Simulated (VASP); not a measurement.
# Cu2O (Cuprite) with PBE: from relaxation to properties

How well does PBE reproduce what experiment finds for Cu2O (Cuprite)? The cell is relaxed first, and properties follow on it. The steps: relaxing cell and atoms (PBE), second relaxation, single point with fields (PBE), band structure (PBE), density of states (PBE), zone-centre phonons (PBE), optical spectrum (PBE), electric field gradients (PBE), core-level energies (PBE), band structure (HSE06) and band structure (TB-mBJ). The start is a cell from a database of measured crystal structures.

Method: PBE; plane waves and PAW (Cu, O), in the first sound run; inputs show where later runs differ, in VASP 6.6.1.

The experiments to compare with:

“Phonons, Nature of Bonding and Their Relation to Anomalous Thermal Expansion Behavior of M2O (M=Au, Ag, Cu)” (2013, arxiv:1311.4701) quotes from earlier work for Cu2O, cuprite, simple cubic (powder, 293 K): lattice constant a (cubic lattice parameter) 4.268 Å [room-temperature value, includes thermal expansion effects].

For Cu2O, cuprite (literature value for bulk), “Importance of surface oxygen vacancies for ultrafast hot carrier relaxation and transport in Cu2O” (2021, arxiv:2103.03167) quotes earlier work: band gap (direct band gap, experimental column) 2.17 eV.

### Step 1. Starting point

Before any relaxation, the start is as follows. The structure is cubic, space group Pn-3m (No. 224). Conventional cell: a = 4.269 Å, b = 4.269 Å, c = 4.269 Å, α = 90.00°, β = 90.00°, γ = 90.00°. Cu has 2 O at 1.85 Å nearest. O has 4 Cu at 1.85 Å nearest. Farther neighbours and most contacts between anions are not listed.

Coordinates:

```cif
data_structure
_symmetry_space_group_name_H-M 'P 1'
_symmetry_Int_Tables_number 1
_cell_length_a 4.2685
_cell_length_b 4.2685
_cell_length_c 4.2685
_cell_angle_alpha 90.000
_cell_angle_beta 90.000
_cell_angle_gamma 90.000
_cell_volume 77.77
loop_
_atom_site_label
_atom_site_type_symbol
_atom_site_fract_x
_atom_site_fract_y
_atom_site_fract_z
_atom_site_occupancy
Cu1 Cu 0.25000 0.25000 0.25000 1
Cu2 Cu 0.25000 0.75000 0.75000 1
Cu3 Cu 0.75000 0.75000 0.25000 1
Cu4 Cu 0.75000 0.25000 0.75000 1
O5 O 0.00000 0.00000 0.00000 1
O6 O 0.50000 0.50000 0.50000 1
```

### Step 2. Relaxing cell and atoms (PBE)

Properties are meant for the cell that this level of theory prefers, so cell and atoms are relaxed first (ISIF = 3) until forces and stress are small; EDIFFG sets the threshold. PBE, the usual starting point, adds the gradient of the density.

The input, INCAR:

```
SYSTEM = Cu2O
PREC = Accurate
ENCUT = 520
EDIFF = 1E-06
NELM = 100
ISMEAR = 0
SIGMA = 0.05
LREAL = .FALSE.
ALGO = Normal
GGA = PE
NBANDS = 34
LASPH = .TRUE.
LORBIT = 11
LWAVE = .FALSE.
LCHARG = .FALSE.
KPAR = 4
IBRION = 2
NSW = 60
ISIF = 3
EDIFFG = -0.01
```

The input, POSCAR:

```
Cu2O
1.0
    4.2685000000      0.0000000000      0.0000000000
    0.0000000000      4.2685000000      0.0000000000
    0.0000000000      0.0000000000      4.2685000000
Cu O
4 2
Direct
    0.2500000000      0.2500000000      0.2500000000
    0.2500000000      0.7500000000      0.7500000000
    0.7500000000      0.7500000000      0.2500000000
    0.7500000000      0.2500000000      0.7500000000
    0.0000000000      0.0000000000      0.0000000000
    0.5000000000      0.5000000000      0.5000000000
```

The input, KPOINTS:

```
Automatic mesh
0
Gamma
5 5 5
0 0 0
```

Potentials, in the order of the species: Cu and O (PBE family, release 64).

Run with:

```console
$ mpirun -np 4 vasp_std
```

What it wrote:

```text
[banner, memory and clock lines left out]
running    4 mpi-ranks, on    1 nodes
 distrk:  each k-point on    1 cores,    4 groups
 distr:  one band on    1 cores,    1 groups

 POSCAR found type information on POSCAR CuO
 POSCAR found :  2 types and       6 ions
 LDA part: xc-table for (Slater+PW92), standard interpolation
 POSCAR, INCAR and KPOINTS ok, starting setup
 FFT: planning ... GRIDC
 FFT: planning ... GRID_SOFT
 FFT: planning ... GRID
 WAVECAR not read
 entering main loop
       N       E                     dE             d eps       ncg     rms          rms(c)
DAV:   1     0.535861547865E+03    0.53586E+03   -0.25688E+04   680   0.260E+03
DAV:   2     0.623183606445E+02   -0.47354E+03   -0.45959E+03   682   0.476E+02
DAV:   3    -0.270154425617E+02   -0.89334E+02   -0.85829E+02   940   0.227E+02
DAV:   4    -0.332967527208E+02   -0.62813E+01   -0.61718E+01  1032   0.654E+01
DAV:   5    -0.333741750522E+02   -0.77422E-01   -0.77166E-01   946   0.910E+00    0.185E+01
DAV:   6    -0.304282713387E+02    0.29459E+01   -0.61230E+01   906   0.145E+02    0.124E+01
DAV:   7    -0.271921001578E+02    0.32362E+01   -0.15051E+01   878   0.936E+01    0.325E+00
DAV:   8    -0.272927892048E+02   -0.10069E+00   -0.18489E+00   848   0.823E+00    0.163E+00
DAV:   9    -0.272702404208E+02    0.22549E-01   -0.10311E-01   940   0.435E+00    0.639E-01
DAV:  10    -0.272640938906E+02    0.61465E-02   -0.41603E-02   952   0.322E+00    0.297E-01
DAV:  11    -0.272628978260E+02    0.11961E-02   -0.87124E-03  1128   0.111E+00    0.837E-02
DAV:  12    -0.272627856217E+02    0.11220E-03   -0.11155E-03   944   0.343E-01    0.218E-02
DAV:  13    -0.272627987715E+02   -0.13150E-04   -0.15769E-04   906   0.174E-01    0.992E-03
DAV:  14    -0.272627973541E+02    0.14174E-05   -0.13213E-05   788   0.770E-02    0.202E-03
DAV:  15    -0.272627973701E+02   -0.15967E-07   -0.14101E-06   440   0.176E-02
   1 F= -.27262797E+02 E0= -.27262797E+02  d E =-.272628E+02
 curvature:   0.00 expect dE= 0.000E+00 dE for cont linesearch  0.000E+00
 trial: gam= 0.00000 g(F)=  0.289E-56 g(S)=  0.593E-01 ort = 0.000E+00 (trialstep = 0.100E+01)
 search vector abs. value=  0.593E-01
 bond charge predicted
       N       E                     dE             d eps       ncg     rms          rms(c)
DAV:   1    -0.287695540728E+02   -0.15068E+01   -0.24435E+01   786   0.837E+01    0.970E+00
DAV:   2    -0.277442203937E+02    0.10253E+01   -0.13165E+01   804   0.664E+01    0.394E+00
DAV:   3    -0.273364992670E+02    0.40772E+00   -0.24157E+00   812   0.319E+01    0.182E+00
DAV:   4    -0.272978956110E+02    0.38604E-01   -0.53040E-02  1016   0.491E+00    0.919E-01
DAV:   5    -0.272826293359E+02    0.15266E-01   -0.23716E-02  1152   0.309E+00    0.254E-01
DAV:   6    -0.272815304271E+02    0.10989E-02   -0.68470E-03  1040   0.998E-01    0.611E-02
DAV:   7    -0.272815657318E+02   -0.35305E-04   -0.58379E-04   908   0.170E-01    0.346E-02
DAV:   8    -0.272815690380E+02   -0.33062E-05   -0.46907E-05   922   0.101E-01    0.894E-03
DAV:   9    -0.272815709107E+02   -0.18727E-05   -0.44297E-06   586   0.273E-02    0.559E-03
DAV:  10    -0.272815699100E+02    0.10007E-05   -0.93773E-07   420   0.206E-02    0.187E-03
DAV:  11    -0.272815701159E+02   -0.20593E-06   -0.21584E-06   524   0.123E-02
   2 F= -.27281570E+02 E0= -.27281570E+02  d E =-.187727E-01
 trial-energy change:   -0.018773  1 .order   -0.018607   -0.059302    0.022087
 step:   0.7310(harm=  0.7286)  dis= 0.00000  next Energy=   -27.284537 (dE=-0.217E-01)
 bond charge predicted
       N       E                     dE             d eps       ncg     rms          rms(c)
DAV:   1    -0.273966048596E+02   -0.11503E+00   -0.17335E+00   800   0.214E+01    0.276E+00
DAV:   2    -0.273328527010E+02    0.63752E-01   -0.11376E+00   800   0.195E+01    0.131E+00
DAV:   3    -0.272874212711E+02    0.45431E-01   -0.22584E-01   796   0.102E+01    0.430E-01
DAV:   4    -0.272855269432E+02    0.18943E-02   -0.51169E-03  1046   0.950E-01    0.241E-01
DAV:   5    -0.272847596761E+02    0.76727E-03   -0.29308E-03  1184   0.977E-01    0.122E-01
DAV:   6    -0.272844693574E+02    0.29032E-03   -0.11460E-03  1044   0.442E-01    0.221E-02
DAV:   7    -0.272844753249E+02   -0.59675E-05   -0.13263E-04   814   0.723E-02    0.798E-03
DAV:   8    -0.272844735482E+02    0.17767E-05   -0.66524E-06   782   0.200E-02    0.232E-03
DAV:   9    -0.272844730571E+02    0.49108E-06   -0.65499E-07   362   0.107E-02
   3 F= -.27284473E+02 E0= -.27284473E+02  d E =-.216757E-01
 curvature:  -0.36 expect dE=-0.553E-06 dE for cont linesearch -0.553E-06
 trial: gam=-0.00503 g(F)=  0.480E-56 g(S)=  0.152E-05 ort = 0.300E-03 (trialstep = 0.946E+00)
 search vector abs. value=  0.139E-09
 reached required accuracy - stopping structural energy minimisation
```

The job ended after 11 s (4 MPI ranks of Intel Xeon 6975P-C (Granite Rapids), shared host; peak memory 0.72 GiB; 43 s of CPU time).

Lines that name or quote the potential files are left out of all logs, and their timing lines are given in words.

From OUTCAR (step 2):

```text
ion  position               nearest neighbor table
   1  0.250  0.250  0.250-   5 1.85   6 1.85
   2  0.250  0.750  0.750-   5 1.85   6 1.85
   3  0.750  0.750  0.250-   5 1.85   6 1.85
   4  0.750  0.250  0.750-   5 1.85   6 1.85
   5  0.000  0.000  0.000-   1 1.85   2 1.85   3 1.85   4 1.85
   6  0.500  0.500  0.500-   1 1.85   2 1.85   3 1.85   4 1.85

  LATTYP: Found a simple cubic cell.
 ALAT       =     4.2685000000

 Subroutine GETGRP returns: Found 48 space group operations
 (whereof 24 operations were pure point group operations)

The static configuration has the point symmetry T_d .
 The point group associated with its full space group is O_h .

 Found     10 irreducible k-points:

   k-points           NKPTS =     10   k-points in BZ     NKDIM =     10   number of bands    NBANDS=     34

   dimension x,y,z NGX =    32 NGY =   32 NGZ =   32
   dimension x,y,z NGXF=    64 NGYF=   64 NGZF=   64

   ENCUT  =  520.0 eV  38.22 Ry    6.18 a.u.   7.94  7.94  7.94*2*pi/ulx,y,z

   NELECT =      56.0000    total number of electrons

 k-points in reciprocal lattice and weights: Automatic mesh
   0.00000000  0.00000000  0.00000000       0.008
   0.20000000  0.00000000  0.00000000       0.048
   0.40000000  0.00000000  0.00000000       0.048
   0.20000000  0.20000000  0.00000000       0.096
   0.40000000  0.20000000  0.00000000       0.192
   0.40000000  0.40000000  0.00000000       0.096
   0.20000000  0.20000000  0.20000000       0.064
   0.40000000  0.20000000  0.20000000       0.192
   0.40000000  0.40000000  0.20000000       0.192
   0.40000000  0.40000000  0.40000000       0.064

 average (electrostatic) potential at core
       1 -66.3126       2 -66.3126       3 -66.3126       4 -66.3126       5 -72.2056
       6 -72.2056

 E-fermi :   4.6308

 k-point     1 :       0.0000    0.0000    0.0000
  band No.  band energies     occupation
    ...
     24       2.9072      2.00000
     25       2.9072      2.00000
     26       4.4048      2.00000
     27       4.4048      2.00000
     28       4.4048      2.00000
     29       4.8709      0.00000
     30       5.7691      0.00000
     31       5.7691      0.00000
     32      12.1530      0.00000
     33      12.1530      0.00000
    ...

 k-point     2 :       0.2000    0.0000    0.0000
  band No.  band energies     occupation
    ...
     24       2.8872      2.00000
     25       2.8872      2.00000
     26       3.4167      2.00000
     27       4.3128      2.00000
     28       4.3128      2.00000
     29       5.2139      0.00000
     30       6.3505      0.00000
     31       6.7810      0.00000
     32      11.6427      0.00000
     33      11.9432      0.00000
    ...

 k-point     3 :       0.4000    0.0000    0.0000
  band No.  band energies     occupation
    ...
     24       2.8063      2.00000
     25       3.1819      2.00000
     26       3.1819      2.00000
     27       4.0914      2.00000
     28       4.0914      2.00000
     29       6.0952      0.00000
     30       6.9958      0.00000
     31       7.7559      0.00000
     32       9.6728      0.00000
     33      11.7032      0.00000
    ...

  Total        0.0079346      0.0079346      0.0079346     -0.0000000      0.0000000     -0.0000000
  in kB        0.1590227      0.1590227      0.1590227     -0.0000000      0.0000000     -0.0000000
  external PRESSURE =       0.1590227 kB  Pullay stress =       0.0000000 kB

  energy-cutoff  :      520.00
  volume of cell :       79.94
      direct lattice vectors                 reciprocal lattice vectors
     4.307838541  0.000000000  0.000000000     0.232134977 -0.000000000 -0.000000000
     0.000000000  4.307838541 -0.000000000    -0.000000000  0.232134977  0.000000000
     0.000000000 -0.000000000  4.307838541    -0.000000000  0.000000000  0.232134977

 POSITION                                       TOTAL-FORCE (eV/Angst)
 -----------------------------------------------------------------------------------
      1.07696      1.07696      1.07696         0.000000     -0.000000      0.000000
      1.07696      3.23088      3.23088         0.000000      0.000000      0.000000
      3.23088      3.23088      1.07696         0.000000     -0.000000      0.000000
      3.23088      1.07696      3.23088        -0.000000      0.000000     -0.000000
      0.00000      0.00000      0.00000         0.000000     -0.000000     -0.000000
      2.15392      2.15392      2.15392         0.000000     -0.000000     -0.000000
 -----------------------------------------------------------------------------------
    total drift:                               -0.000000      0.000000      0.000000

  FREE ENERGIE OF THE ION-ELECTRON SYSTEM (eV)
  ---------------------------------------------------
  free  energy   TOTEN  =       -27.2844730571 eV

  energy  without entropy=      -27.2844730571  energy(sigma->0) =      -27.28447306

 reached required accuracy - stopping structural energy minimisation

 total charge
# of ion       s       p       d       tot
------------------------------------------
    1        0.414   0.305   9.224   9.943
    2        0.414   0.305   9.224   9.943
    3        0.414   0.305   9.224   9.943
    4        0.414   0.305   9.224   9.943
    5        1.545   3.466   0.000   5.011
    6        1.545   3.466   0.000   5.011
--------------------------------------------------
tot          4.745   8.152  36.897  49.795

[... 3 further parts left out ...]
```

The gap is read on the k-mesh alone, so it is an upper bound where the band edges lie off the mesh. The run keeps the 48 symmetry operations of its start, so it cannot find a distortion of lower symmetry.

The steps of the relaxation:

```
step  energy less that of the first step (eV)  largest force (eV/Å)  pressure (GPa)  volume (Å³)
   1                                   0.0000                0.0000            3.23        77.77
   2                                  -0.0188                0.0000           -1.16        80.75
   3                                  -0.0217                0.0000            0.02        79.94
```

| conventional cell, symmetrised | before | after | change |
| --- | --- | --- | --- |
| a (Å) | 4.269 | 4.308 | +0.9 % |
| b (Å) | 4.269 | 4.308 | +0.9 % |
| c (Å) | 4.269 | 4.308 | +0.9 % |
| volume (Å³/atom) | 12.96 | 13.32 | +2.8 % |

The relaxed structure:

```
Cu O
1.0
     4.30784    0.00000    0.00000
     0.00000    4.30784    0.00000
     0.00000    0.00000    4.30784
Cu O
4 2
Direct
  0.25000 0.25000 0.25000
  0.25000 0.75000 0.75000
  0.75000 0.75000 0.25000
  0.75000 0.25000 0.75000
  0.00000 0.00000 0.00000
  0.50000 0.50000 0.50000
```

A gap read on the k-mesh alone can miss the band edges.

This step gave:

| Quantity | Value |
| --- | --- |
| electrons | 56 |
| bands | 34 |
| irreducible k-points | 10 |
| symmetry operations | 48 |
| free energy (TOTEN) | -27.28 eV |
| Fermi energy | 4.631 eV |
| pressure | 0.01590 GPa |
| metallic | no |
| valence top at k | 0, 0, 0 |
| conduction bottom at k | 0, 0, 0 |
| least direct gap at k | 0, 0, 0 |
| SCF cycles over all ionic steps | 35 |
| gap on the k-mesh | 0.4661 eV |
| least direct gap on the k-mesh | 0.4661 eV |

It ends with forces that vanish by symmetry and a pressure of 0.02 GPa. The volume lies +2.8 % from that of the database's start.

(Part 1 of 7 ends here.)

[Lines on the potential files, build, host, timing and source positions are cut from VASP's logs without a mark.]

[Logs are printed without paths, hosts, clocks, repeated set-up lines and the standing remarks that a program may print on its own settings, such as how far it seeks lower states.]

[Hosts, paths, dates, database ids (printed as entryN), source tags and the programs' standing remarks are cut or masked in the printed files.]

[A measured line is paired with the nearest computed mode of its activity, which favours agreement.]

[In band tables of VASP the shares of atoms and orbitals are scaled to a sum of 1 inside the atoms' spheres.]
